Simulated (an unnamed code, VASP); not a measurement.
# ZnS in two plane-wave programs, part 2 of 2

One calculation is typed for both programs; each brings its own data sets and cutoff. How far apart do they land?

VASP 6.6.1 and the unnamed code.

So far: The structure; the unnamed code: single point, PBEsol.

The database entry behind the starting cell differs from later determinations by our own check (about 0.4 % short), so it need not match the best structure at ambient conditions.

**3. VASP: single point, PBEsol**

Level of this step: PBEsol; plane waves and PAW (Zn, S) (VASP).

The same cell, functional, mesh and smearing now go to VASP, with its own data sets and cutoff.

Lines of VASP's logs that name or quote its potential files are left out.

Input file INCAR:

```
SYSTEM = ZnS
PREC = Normal
ENCUT = 400
EDIFF = 1E-06
NELM = 120
ISMEAR = 0
SIGMA = 0.05
LREAL = Auto
ALGO = Fast
GGA = PS
NBANDS = 109
LORBIT = 11
LWAVE = .FALSE.
LCHARG = .TRUE.
IDIPOL = 3
LDIPOL = .TRUE.
DIPOL = 0.5 0.5 0.44
LVHAR = .TRUE.
LVACPOTAV = .TRUE.
LELF = .TRUE.
NEDOS = 1500
```

Input file POSCAR:

```
ZnS
1.0
    7.6219975631      0.0000000000      0.0000000000
    0.0000000000      6.2340000000      0.0000000000
    0.0000000000      0.0000000000     22.4005623451
Zn S
8 8
Direct
    0.5000000000      0.0000000000      0.3441877900
    0.0000000000      0.0000000000      0.3441877900
    0.7500000000      0.5000000000      0.3932999700
    0.2500000000      0.5000000000      0.3932999700
    0.7500000000      0.9862139945      0.4949648313
    0.2500000000      0.9862139945      0.4949648313
    0.0000000000      0.4322648021      0.5162548073
    0.5000000000      0.4322648021      0.5162548073
    0.5000000000      0.6150000000      0.3441877900
    0.0000000000      0.6150000000      0.3441877900
    0.7500000000      0.1150000000      0.3932999700
    0.2500000000      0.1150000000      0.3932999700
    0.7500000000      0.6103680967      0.4944202599
    0.2500000000      0.6103680967      0.4944202599
    0.0000000000      0.0930912447      0.5432230838
    0.5000000000      0.0930912447      0.5432230838
```

Input file KPOINTS:

```
Automatic mesh
0
Gamma
2 3 1
0 0 0
```

PAW data sets: Zn and S (PBE family, release 64).

On the command line:

```
$ mpirun -np 4 vasp_std
```

Numbers of over 12 decimals in the logs are rounded to 6 here.

Log:

```text
[banner, memory and clock lines left out]
running    4 mpi-ranks, on    1 nodes
 distrk:  each k-point on    4 cores,    1 groups
 distr:  one band on    1 cores,    4 groups

 POSCAR found type information on POSCAR ZnS
 POSCAR found :  2 types and      16 ions
|                                                                             |
|               ----> ADVICE to this user running VASP <----                  |
|                                                                             |
|     You enforced a specific xc type in the INCAR file but a different       |
|     [... a line on the potential file left out ...]
|     I HOPE YOU KNOW WHAT YOU ARE DOING!                                     |
|                                                                             |

 LDA part: xc-table for (Slater+PW92), standard interpolation
|                                                                             |
|           W    W    AA    RRRRR   N    N  II  N    N   GGGG   !!!           |
|           W    W   A  A   R    R  NN   N  II  NN   N  G    G  !!!           |
|           W    W  A    A  R    R  N N  N  II  N N  N  G       !!!           |
|           W WW W  AAAAAA  RRRRR   N  N N  II  N  N N  G  GGG   !            |
|           WW  WW  A    A  R   R   N   NN  II  N   NN  G    G                |
|           W    W  A    A  R    R  N    N  II  N    N   GGGG   !!!           |
|                                                                             |
|     The number of bands has been changed from the values supplied in        |
|     The orbitals not found in the WAVECAR file will be initialized with     |
|     random numbers, which is usually adequate. For correlated               |
|     calculations, however, you should redo the groundstate calculation.     |
|     I found NBANDS = 109. Now, NBANDS = 112.                                |
|                                                                             |

 POSCAR, INCAR and KPOINTS ok, starting setup
 FFT: planning ... GRIDC
 FFT: planning ... GRID_SOFT
 FFT: planning ... GRID
 WAVECAR not read
 entering main loop
       N       E                     dE             d eps       ncg     rms          rms(c)
DAV:   1     0.881090979128E+03    0.88109E+03   -0.50267E+04   920   0.902E+02
DAV:   2     0.678757059633E+02   -0.81322E+03   -0.76424E+03  1040   0.240E+02
DAV:   3    -0.553694965896E+02   -0.12325E+03   -0.12153E+03  1096   0.987E+01
DAV:   4    -0.611041076889E+02   -0.57346E+01   -0.57153E+01  1048   0.205E+01
DAV:   5    -0.612560699853E+02   -0.15196E+00   -0.15188E+00  1152   0.327E+00    0.194E+01
RMM:   6    -0.570153656283E+02    0.42407E+01   -0.10115E+01  1100   0.113E+01    0.154E+01
RMM:   7    -0.566375200053E+02    0.37785E+00   -0.30016E+00  1159   0.608E+00    0.539E+00
RMM:   8    -0.566304173629E+02    0.71026E-02   -0.59808E-01  1212   0.236E+00    0.164E+00
RMM:   9    -0.566054374040E+02    0.24980E-01   -0.11482E-01  1132   0.121E+00    0.718E-01
RMM:  10    -0.566091203368E+02   -0.36829E-02   -0.32272E-02  1152   0.666E-01    0.411E-01
RMM:  11    -0.566124645353E+02   -0.33442E-02   -0.12926E-02  1311   0.338E-01    0.216E-01
RMM:  12    -0.566128328640E+02   -0.36833E-03   -0.16742E-03  1213   0.110E-01    0.150E-01
RMM:  13    -0.566134217067E+02   -0.58884E-03   -0.61586E-04  1159   0.654E-02    0.513E-02
RMM:  14    -0.566136736921E+02   -0.25199E-03   -0.19468E-04  1153   0.381E-02    0.400E-02
[...]
RMM:  19    -0.566146877074E+02   -0.10822E-03   -0.10873E-05  1060   0.651E-03    0.916E-03
RMM:  20    -0.566147033322E+02   -0.15625E-04   -0.11517E-06   948   0.246E-03    0.944E-03
RMM:  21    -0.566147297754E+02   -0.26443E-04   -0.16702E-06   949   0.350E-03    0.292E-03
RMM:  22    -0.566147370533E+02   -0.72779E-05   -0.36244E-07   917   0.125E-03    0.258E-03
RMM:  23    -0.566147431267E+02   -0.60734E-05   -0.16923E-07   853   0.853E-04    0.107E-03
RMM:  24    -0.566147460623E+02   -0.29357E-05   -0.10318E-07   792   0.718E-04    0.103E-03
RMM:  25    -0.566147474500E+02   -0.13876E-05   -0.21113E-08   672   0.557E-04    0.468E-04
RMM:  26    -0.566147484201E+02   -0.97008E-06   -0.23211E-08   662   0.555E-04
|                                                                             |
|           W    W    AA    RRRRR   N    N  II  N    N   GGGG   !!!           |
|           W    W   A  A   R    R  NN   N  II  NN   N  G    G  !!!           |
|           W    W  A    A  R    R  N N  N  II  N N  N  G       !!!           |
|           W WW W  AAAAAA  RRRRR   N  N N  II  N  N N  G  GGG   !            |
|           WW  WW  A    A  R   R   N   NN  II  N   NN  G    G                |
|           W    W  A    A  R    R  N    N  II  N    N   GGGG   !!!           |
|                                                                             |
|     Did not find any points to average over, which means that no vacuum     |
|     field-free region was found. Please increase the size of  your cell     |
|     in the dimension of the dipole correction to obtain accurate            |
|     workfunction values.                                                    |
|                                                                             |

   1 F= -.56614748E+02 E0= -.56614748E+02  d E =-.120304E-10
```

From OUTCAR (step 3):

```text
ion  position               nearest neighbor table
   1  0.500  0.000  0.344-  11 2.31  12 2.31   9 2.40
   2  0.000  0.000  0.344-  11 2.31  12 2.31  10 2.40
   3  0.750  0.500  0.393-   9 2.31  10 2.31  13 2.37  11 2.40
   4  0.250  0.500  0.393-   9 2.31  10 2.31  14 2.37  12 2.40
   5  0.750  0.986  0.495-  15 2.29  16 2.29  13 2.34  11 2.41
   6  0.250  0.986  0.495-  15 2.29  16 2.29  14 2.34  12 2.41
   7  0.000  0.432  0.516-  15 2.20  14 2.26  13 2.26
   8  0.500  0.432  0.516-  16 2.20  14 2.26  13 2.26
   9  0.500  0.615  0.344-   3 2.31   4 2.31   1 2.40
  10  0.000  0.615  0.344-   3 2.31   4 2.31   2 2.40
  11  0.750  0.115  0.393-   1 2.31   2 2.31   3 2.40   5 2.41
  12  0.250  0.115  0.393-   1 2.31   2 2.31   4 2.40   6 2.41
  13  0.750  0.610  0.494-   7 2.26   8 2.26   5 2.34   3 2.37
  14  0.250  0.610  0.494-   7 2.26   8 2.26   6 2.34   4 2.37
  15  0.000  0.093  0.543-   7 2.20   6 2.29   5 2.29
  16  0.500  0.093  0.543-   8 2.20   6 2.29   5 2.29

  LATTYP: Found a simple orthorhombic cell.
 ALAT       =     6.2340000000
 B/A-ratio  =     1.2226495931
 C/A-ratio  =     3.5932887945

 Subroutine GETGRP returns: Found  2 space group operations
 (whereof  2 operations were pure point group operations)

The static configuration has the point symmetry C_1h.

 Found      4 irreducible k-points:

   k-points           NKPTS =      4   k-points in BZ     NKDIM =      4   number of bands    NBANDS=    112

   dimension x,y,z NGX =    40 NGY =   30 NGZ =  112
   dimension x,y,z NGXF=    80 NGYF=   60 NGZF=  224

   ENCUT  =  400.0 eV  29.40 Ry    5.42 a.u.  12.43 10.17 36.53*2*pi/ulx,y,z

   NELECT =     144.0000    total number of electrons

 k-points in reciprocal lattice and weights: Automatic mesh
   0.00000000  0.00000000  0.00000000       0.167
   0.50000000  0.00000000  0.00000000       0.167
   0.00000000  0.33333333  0.00000000       0.333
   0.50000000  0.33333333  0.00000000       0.333

 dipolmoment           0.000000      0.000000      0.139334 electrons x Angstroem

 average (electrostatic) potential at core
       1 -41.8805       2 -41.8805       3 -41.2172       4 -41.2172       5 -41.4364
       6 -41.4364       7 -41.8131       8 -41.8131       9 -93.3053      10 -93.3053
      11 -94.3422      12 -94.3422      13 -94.3022      14 -94.3022      15 -93.6556
      16 -93.6556

 E-fermi :  -3.0641

 k-point     1 :       0.0000    0.0000    0.0000
  band No.  band energies     occupation
    ...
     68      -3.9396      2.00000
     69      -3.9283      2.00000
     70      -3.7755      2.00000
     71      -3.5476      2.00000
     72      -3.2865      2.00000
     73      -1.6212      0.00000
     74      -0.9830      0.00000
     75      -0.3836      0.00000
     76       0.3371      0.00000
     77       0.3942      0.00000
    ...

 k-point     2 :       0.5000    0.0000    0.0000
  band No.  band energies     occupation
    ...
     68      -4.2625      2.00000
     69      -4.2199      2.00000
     70      -4.2199      2.00000
     71      -3.6796      2.00000
     72      -3.6796      2.00000
     73      -1.0967      0.00000
     74      -1.0967      0.00000
     75       0.5955      0.00000
     76       0.5955      0.00000
     77       0.8585      0.00000
    ...

 k-point     3 :       0.0000    0.3333    0.0000
  band No.  band energies     occupation
    ...
     68      -4.1479      2.00000
     69      -4.0080      2.00000
     70      -3.8721      2.00000
     71      -3.7089      2.00000
     72      -3.5484      2.00000
     73      -1.1253      0.00000
     74      -1.0493      0.00000
     75      -0.0606      0.00000
     76       0.3337      0.00000
     77       0.3575      0.00000
    ...

  Total       -2.7753539     -6.2458883     -2.8823190      0.0000000      1.4181350      0.0000000
  in kB       -4.1776728     -9.4017840     -4.3386849      0.0000000      2.1346842      0.0000000
  external PRESSURE =      -5.9727139 kB  Pullay stress =       0.0000000 kB

  energy-cutoff  :      400.00
  volume of cell :     1064.37
      direct lattice vectors                 reciprocal lattice vectors
     7.621997563  0.000000000  0.000000000     0.131199202  0.000000000  0.000000000
     0.000000000  6.234000000  0.000000000     0.000000000  0.160410651  0.000000000
     0.000000000  0.000000000 22.400562345     0.000000000  0.000000000  0.044641736

 POSITION                                       TOTAL-FORCE (eV/Angst)
 -----------------------------------------------------------------------------------
      3.81100      0.00000      7.71000        -0.000000     -1.244959      1.292714
      0.00000      0.00000      7.71000        -0.000000     -1.244959      1.292714
      5.71650      3.11700      8.81014        -0.000000      0.275581     -0.374631
      1.90550      3.11700      8.81014        -0.000000      0.275581     -0.374631
      5.71650      6.14806     11.08749        -0.000000      0.001601     -0.017747
      1.90550      6.14806     11.08749         0.000000      0.001601     -0.017747
      0.00000      2.69474     11.56440         0.000000     -0.020642      0.016136
      3.81100      2.69474     11.56440         0.000000     -0.020642      0.016136
      3.81100      3.83391      7.71000        -0.000000      0.557189     -0.246607
      0.00000      3.83391      7.71000        -0.000000      0.557189     -0.246607
      5.71650      0.71691      8.81014         0.000000      0.435260     -0.652301
      1.90550      0.71691      8.81014         0.000000      0.435260     -0.652301
      5.71650      3.80503     11.07529        -0.000000      0.006480     -0.006207
      1.90550      3.80503     11.07529        -0.000000      0.006480     -0.006207
      0.00000      0.58033     12.16850        -0.000000     -0.010510     -0.011357
      3.81100      0.58033     12.16850        -0.000000     -0.010510     -0.011357
 -----------------------------------------------------------------------------------
    total drift:                               -0.000000     -0.099118      0.013050

  FREE ENERGIE OF THE ION-ELECTRON SYSTEM (eV)
  ---------------------------------------------------
  free  energy   TOTEN  =       -56.6147484201 eV

  energy  without entropy=      -56.6147484201  energy(sigma->0) =      -56.61474842

 vacuum level on the upper side and lower side of the slab         2.541         2.011

 total charge
# of ion       s       p       d       tot
------------------------------------------
    1        0.538   0.372   9.788  10.699
    2        0.538   0.372   9.788  10.699
    3        0.526   0.481   9.795  10.803
    4        0.526   0.481   9.795  10.803
    5        0.532   0.486   9.798  10.817
    6        0.532   0.486   9.798  10.817
    7        0.578   0.481   9.792  10.850
    8        0.578   0.481   9.792  10.850
    9        1.318   2.366   0.000   3.684
   10        1.318   2.366   0.000   3.684
   11        1.318   2.383   0.000   3.701
   12        1.318   2.383   0.000   3.701
   13        1.310   2.423   0.000   3.733
   14        1.310   2.423   0.000   3.733
   15        1.323   2.390   0.000   3.713
   16        1.323   2.390   0.000   3.713
--------------------------------------------------
tot         14.887  22.765  78.346 115.998

[... 1 further part left out ...]
```

**4. Side by side**

Known differences besides the PAW data sets themselves: the cutoff is 420 eV in the unnamed code and 400 eV in VASP (PREC = Normal, projectors in real space); the unnamed code makes its cores anew for this functional, VASP keeps those of its PBE data sets; VASP leaves aspherical gradient terms in its spheres out (LASPH is not set), the unnamed code keeps them. Total energies have different zeros and are not compared.

The two programs side by side:

| quantity | unnamed code | VASP | difference |
| --- | --- | --- | --- |
| gap on the k mesh (eV) | 1.678 | 1.665 | +0.013 |

Forces on 10 of the 16 atoms, picked by the larger force of the two programs (eV/Å; atoms numbered as in POSCAR):

| atom | unnamed code x, y, z | VASP x, y, z |
| --- | --- | --- |
| Zn1 | 0.000, -1.246, 1.299 | 0.000, -1.245, 1.293 |
| Zn2 | 0.000, -1.246, 1.299 | 0.000, -1.245, 1.293 |
| Zn3 | 0.000, 0.270, -0.372 | 0.000, 0.276, -0.375 |
| Zn4 | 0.000, 0.270, -0.372 | 0.000, 0.276, -0.375 |
| S9 | 0.000, 0.560, -0.223 | 0.000, 0.557, -0.247 |
| S10 | 0.000, 0.560, -0.223 | 0.000, 0.557, -0.247 |
| S11 | 0.000, 0.438, -0.658 | 0.000, 0.435, -0.652 |
| S12 | 0.000, 0.438, -0.658 | 0.000, 0.435, -0.652 |
| S15 | 0.000, 0.002, -0.040 | 0.000, -0.011, -0.011 |
| S16 | 0.000, 0.002, -0.040 | 0.000, -0.011, -0.011 |

The forces differ by 8.9 meV/Å r.m.s., which is 2.1 % of the r.m.s. force of 0.43 eV/Å (both taken over all components).

**5. Results**

```yaml
r_m_s_force_difference_single_point_pbesol: 2.1 % of the r.m.s. force
```

The r.m.s. force difference is 2.1 % of the r.m.s. force (single point, PBEsol), within the 3 % picked in this series as the mark of a large difference. How closely two codes agree says nothing of how well the functional describes the real material.

[Lines on the potential files, build, host, timing and source positions are cut from VASP's logs without a mark.]

[Logs are printed without paths, hosts, clocks, repeated set-up lines and the standing remarks that a program may print on its own settings, such as how far it seeks lower states.]

[Hosts, paths, dates, database ids (printed as entryN), source tags and the programs' standing remarks are cut or masked in the printed files.]
